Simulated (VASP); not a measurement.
# ScCu (Pm-3m) in VASP: further runs

Runs on ScCu. Level: PBEsol. Tasks: single point.

Everything below comes from runs of VASP 6.6.1. Logs are shortened: lines on timing, memory, paths and dates and some standing lists are left out, and cuts for length are marked.

## 1. The cell of the first run

It takes space group Pm-3m (No. 221, cubic). Conventional cell: a = 2.572 Å, b = 2.572 Å, c = 2.572 Å, α = 90.00°, β = 90.00°, γ = 90.00°. Within 2.9 Å of Sc (site symmetry m-3m) lie 8 Cu at 2.23 Å and 6 Sc at 2.57 Å. Within 2.9 Å of Cu (site symmetry m-3m) lie 8 Sc at 2.23 Å and 6 Cu at 2.57 Å.

## 2. Single point, PBEsol

INCAR reads:

```
  ALGO = Normal
  EDIFF = 1E-7
  ENCUT = 520
  GGA = PS
  ISIF = 2
  ISMEAR = -1
  LASPH = T
  LCHARG = T
  LELF = T
  LREAL = F
  LVHAR = T
  LWAVE = F
  NBANDS = 18
  NELM = 60
  PREC = Accurate
  SIGMA = 0.05
```

KPOINTS reads:

```
k-points
0
Gamma
  11 11 11
```

POSCAR reads:

```
ScCu
1.0
    2.5722787394      0.0000000000      0.0000000000
    0.0000000000      2.5722787394      0.0000000000
    0.0000000000      0.0000000000      2.5722787394
Sc Cu
1 1
Direct
    0.5000000000      0.5000000000      0.5000000000
    0.0000000000      0.0000000000      0.0000000000
```

Potentials or basis: VASP PAW PBE potentials, release 64 (Sc_sv, Cu).

Command:

```bash
$ cat potpaw_PBE.64/Sc_sv/POTCAR potpaw_PBE.64/Cu/POTCAR > POTCAR
$ mpirun -np 1 vasp_std > vasp.out
```

OUTCAR:

```text
EDIFF = 1E-7
   ENCUT = 520
   GGA = PS
   ISIF = 2
   ISMEAR = -1
   LASPH = T
   LREAL = F
   NELM = 60
   PREC = Accurate

 ion  position               nearest neighbor table
   1  0.500  0.500  0.500-   2 2.23   2 2.23   2 2.23   2 2.23   2 2.23   2 2.23   2 2.23   2 2.23

   2  0.000  0.000  0.000-   1 2.23   1 2.23   1 2.23   1 2.23   1 2.23   1 2.23   1 2.23   1 2.23

  LATTYP: Found a simple cubic cell.
 ALAT       =     2.5722787394

  Lattice vectors:

 A1 = (   2.5722787394,   0.0000000000,   0.0000000000)
 A2 = (   0.0000000000,   2.5722787394,   0.0000000000)
 A3 = (   0.0000000000,   0.0000000000,   2.5722787394)

Analysis of symmetry for initial positions (statically):
=====================================================================
 Subroutine PRICEL returns:
 Original cell was already a primitive cell.

 Routine SETGRP: Setting up the symmetry group for a
 simple cubic supercell.

 Subroutine GETGRP returns: Found 48 space group operations
 (whereof 48 operations were pure point group operations)
 out of a pool of 48 trial point group operations.

The static configuration has the point symmetry O_h .

Analysis of symmetry for dynamics (positions and initial velocities):
=====================================================================
 Subroutine PRICEL returns:
 Original cell was already a primitive cell.

 Routine SETGRP: Setting up the symmetry group for a
 simple cubic supercell.

 Subroutine GETGRP returns: Found 48 space group operations
 (whereof 48 operations were pure point group operations)
 out of a pool of 48 trial point group operations.

The dynamic configuration has the point symmetry O_h .

 Subroutine INISYM returns: Found 48 space group operations
 (whereof 48 operations are pure point group operations),
 and found     1 'primitive' translations

----------------------------------------------------------------------------------------

                                     Primitive cell

  volume of cell :      17.0198

  direct lattice vectors                    reciprocal lattice vectors
     2.572278739  0.000000000  0.000000000     0.388760357  0.000000000  0.000000000
     0.000000000  2.572278739  0.000000000     0.000000000  0.388760357  0.000000000
     0.000000000  0.000000000  2.572278739     0.000000000  0.000000000  0.388760357

  length of vectors
     2.572278739  2.572278739  2.572278739     0.388760357  0.388760357  0.388760357

  position of ions in fractional coordinates (direct lattice)
     0.500000000  0.500000000  0.500000000
     0.000000000  0.000000000  0.000000000

  ion indices of the primitive-cell ions
   primitive index   ion index
                 1           1
                 2           2

----------------------------------------------------------------------------------------

 KPOINTS: k-points

Automatic generation of k-mesh.
 Grid dimensions read from file:
 generate k-points for:   11   11   11

 Generating k-lattice:

  Cartesian coordinates                     Fractional coordinates (reciprocal lattice)
     0.035341851  0.000000000  0.000000000     0.090909091  0.000000000  0.000000000
     0.000000000  0.035341851  0.000000000     0.000000000  0.090909091  0.000000000
     0.000000000  0.000000000  0.035341851     0.000000000  0.000000000  0.090909091

  Length of vectors
     0.035341851  0.035341851  0.035341851

  Shift w.r.t. Gamma in fractional coordinates (k-lattice)
     0.000000000  0.000000000  0.000000000

 Subroutine IBZKPT returns following result:
 ===========================================

 Found     56 irreducible k-points:

 Following reciprocal coordinates:
            Coordinates               Weight
  0.000000  0.000000  0.000000      1.000000
  0.090909  0.000000  0.000000      6.000000
  0.181818  0.000000  0.000000      6.000000
  0.272727  0.000000  0.000000      6.000000
  0.363636  0.000000  0.000000      6.000000
  0.454545  0.000000  0.000000      6.000000
[... 16 lines left out ...]
  0.181818  0.090909  0.090909     24.000000
  0.272727  0.090909  0.090909     24.000000
 [... further k-points ...]
   k-points           NKPTS =     56   k-points in BZ     NKDIM =     56   number of bands    NBANDS=     18
   number of dos      NEDOS =    301   number of ions     NIONS =      2
   total plane-waves  NPLWV =   8000
   dimension x,y,z NGX =    20 NGY =   20 NGZ =   20
   dimension x,y,z NGXF=    40 NGYF=   40 NGZF=   40
   ions per type =               1   1
   NGX,Y,Z   is equivalent  to a cutoff of  12.93, 12.93, 12.93 a.u.
   NGXF,Y,Z  is equivalent  to a cutoff of  25.85, 25.85, 25.85 a.u.
 SYSTEM =  unknown system
   PREC   = accura    normal or accurate (medium, high low for compatibility)
   ISTART =      0    job   : 0-new  1-cont  2-samecut
   ICHARG =      2    charge: 1-file 2-atom 10-const
   ISPIN  =      1    spin polarized calculation?
   LNONCOLLINEAR =      F non collinear calculations
   LSORBIT =      F    spin-orbit coupling
   LASPH  =      T    aspherical Exc in radial PAW
   ENCUT  =  520.0 eV  38.22 Ry    6.18 a.u.   4.78  4.78  4.78*2*pi/ulx,y,z
   NELM   =     60;   NELMIN=  2; NELMDL= -5     # of ELM steps
   EDIFF  = 0.1E-06   stopping-criterion for ELM
   LREAL  =      F    real-space projection
   EDIFFG = 0.1E-05   stopping-criterion for IOM
   NSW    =      0    number of steps for IOM
   IBRION =     -1    ionic relax: 0-MD 1-quasi-New 2-CG
   NFREE  =      0    steps in history (QN), initial steepest desc. (CG)
   ISIF   =      2    stress and relaxation
   ISYM   =      2    0-nonsym 1-usesym 2-fastsym
   POTIM  = 0.5000    time-step for ionic-motion
   TEBEG  =    0.0;   TEEND  =   0.0 temperature during run
   PSTRESS=    0.0 pullay stress
   NELECT =      22.0000    total number of electrons
   NUPDOWN=      -1.0000    fix difference up-down
   EMIN   =  10.00;   EMAX   =-10.00  energy-range for DOS
   EFERMI =   0.00;   METHOD = LEGACY
   ISMEAR =    -1;   SIGMA  =   0.05  broadening in eV -4-tet -1-fermi 0-gaus
   EFERMI_NEDOS =   21; number of points for ismear=-14 and -15
   IALGO  =     38    algorithm
   IMIX   =      4    mixing-type and parameters
     AMIX     =   0.40;   BMIX     =  1.00
     AMIX_MAG =   1.60;   BMIX_MAG =  1.00
  volume/ion in A,a.u.               =       8.51        57.43
  Fermi-wavevector in a.u.,A,eV,Ry     =   1.783327  3.370000 43.270008  3.180256
  Thomas-Fermi vector in A             =   2.847537
   LORBIT       =      0    0 simple, 1 ext, 2 COOP (PROOUT), +10 PAW based schemes
   GGA     = PS    functional components
   LHFCALC =     F    Hartree Fock is set to
   AEXX    =    0.0000 exact exchange contribution
   IVDW    =     0    specifies the selected vdW correction
   LEPSILON=     F    determine dielectric tensor
   LRPA    =     F    only Hartree local field effects (RPA)
 non-spin polarized calculation
  energy-cutoff  :      520.00
  volume of cell :       17.02
 maximum number of plane-waves:       467
 NGX is ok and might be reduce to    20
   NGX =  9   NGY =  9   NGZ =  9

 number of electron      21.9999966 magnetization

 Free energy of the ion-electron system (eV)
  ---------------------------------------------------
  ext. energy  EPLUGINS =         0.00000000
  ---------------------------------------------------
  free energy    TOTEN  =        -4.31975056 eV

  energy without entropy =       -4.30795512  energy(sigma->0) =       -4.31385284

 E-fermi :  13.5011     XC(G=0): -15.2403

 val. band max:       13.4924431053   @ k =   0.4545   0.3636   0.0909
 cond. band min:      13.5198491460   @ k =   0.2727   0.0909   0.0909
 fundamental gap:      0.0274060407
 Fermi energy:        13.5010767614

 k-point     1 :       0.0000    0.0000    0.0000
  band No.  band energies     occupation
      1     -34.9005      2.00000
      2     -12.7914      2.00000
      3     -12.7914      2.00000
      4     -12.7914      2.00000
      5       4.2651      2.00000
      6       5.0961      2.00000
[... 10 lines left out ...]
     17      26.0855      0.00000
     18      26.0855      0.00000

 k-point     2 :       0.0909    0.0000    0.0000
  band No.  band energies     occupation
      1     -34.8707      2.00000
      2     -12.9988      2.00000
      3     -12.7806      2.00000
      4     -12.7806      2.00000
      5       4.5529      2.00000
      6       5.1820      2.00000
[... 10 lines left out ...]
     17      26.8393      0.00000
     18      26.8393      0.00000

 k-point     3 :       0.1818    0.0000    0.0000
  band No.  band energies     occupation
      1     -34.7898      2.00000
      2     -13.5283      2.00000
      3     -12.7514      2.00000
      4     -12.7514      2.00000
      5       5.3300      2.00000
      6       5.4250      2.00000
[... 10 lines left out ...]
     17      28.5466      0.00000
     18      28.5466      0.00000

 k-point     4 :       0.2727    0.0000    0.0000
  band No.  band energies     occupation
      1     -34.6816      2.00000
      2     -14.1729      2.00000
      3     -12.7129      2.00000
      4     -12.7129      2.00000
      5       5.7768      2.00000
      6       6.4109      2.00000
[... 375 lines left out ...]
      4     -12.9408      2.00000
      5       5.0844      2.00000
      6       5.4844      2.00000
[... 10 lines left out ...]
     17      26.3400      0.00000
     18      27.2651      0.00000

 k-point    23 :       0.1818    0.0909    0.0909
  band No.  band energies     occupation
      1     -34.7338      2.00000
      2     -13.4928      2.00000
      3     -12.9438      2.00000
      4     -12.9091      2.00000
      5       5.6851      2.00000
      6       5.7639      2.00000
[... 10 lines left out ...]
     17      27.9025      0.00000
     18      28.3402      0.00000

 k-point    24 :       0.2727    0.0909    0.0909
  band No.  band energies     occupation
      1     -34.6288      2.00000
      2     -14.1168      2.00000
      3     -12.8862      2.00000
      4     -12.8673      2.00000
      5       5.9697      2.00000
      6       6.5264      2.00000
[... 10 lines left out ...]
     17      29.2637      0.00000
     18      29.8118      0.00000

 [... further k-points ...]

------------------------ aborting loop because EDIFF is reached ----------------------------------------

  FORCE on cell =-STRESS in cart. coord.  units (eV):
  Direction    XX          YY          ZZ          XY          YZ          ZX
  --------------------------------------------------------------------------------------
  -------------------------------------------------------------------------------------
  Total       25.9935397     25.9935397     25.9935397     -0.0000000     -0.0000000     -0.0000000
  in kB     2446.9321173   2446.9321173   2446.9321173     -0.0000000     -0.0000000     -0.0000000
  external PRESSURE =    2446.9321173 kB  Pullay stress =       0.0000000 kB

 VOLUME and BASIS-vectors are now :
 -----------------------------------------------------------------------------
  energy-cutoff  :      520.00
  volume of cell :       17.02
      direct lattice vectors                 reciprocal lattice vectors
     2.572278739  0.000000000  0.000000000     0.388760357  0.000000000  0.000000000
     0.000000000  2.572278739  0.000000000     0.000000000  0.388760357  0.000000000
     0.000000000  0.000000000  2.572278739     0.000000000  0.000000000  0.388760357

 POSITION                                       TOTAL-FORCE (eV/Angst)
 -----------------------------------------------------------------------------------
      1.28614      1.28614      1.28614         0.000000      0.000000      0.000000
      0.00000      0.00000      0.00000         0.000000      0.000000      0.000000
 -----------------------------------------------------------------------------------
    total drift:                                0.000000      0.000000      0.000000

  FREE ENERGIE OF THE ION-ELECTRON SYSTEM (eV)
  ---------------------------------------------------
  free  energy   TOTEN  =        -4.3197505631 eV

  energy  without entropy=       -4.3079551198  energy(sigma->0) =       -4.31385284
```

Run time: 11 s. Hardware: 1 thread of Intel Xeon 6975P-C (Granite Rapids), shared host; peak memory 0.13 GiB.

What came out:

| Property | Result |
| --- | --- |
| Free energy | -4.3198 eV |
| Pressure | 244.7 GPa |
| Band gap on the k mesh | zero (bands 11 and 12 overlap by 4.89 eV) |

Levels at points of the mesh, in eV from the Fermi level:
```csv
k point,band 8,band 9,band 10,band 11,band 12,band 13,band 14,band 15
"(0.00, 0.00, 0.00)",-5.53,-5.53,-5.53,0.47,0.47,6.35,6.35,6.35
```

Caveat: the cell stands under pressure; the PAW data sets were made with another functional, which shifts forces and pressure a little.

(Continued in part 2 of 2.)

The gap in the log of VASP goes by the Fermi energy; the results here count the filled bands.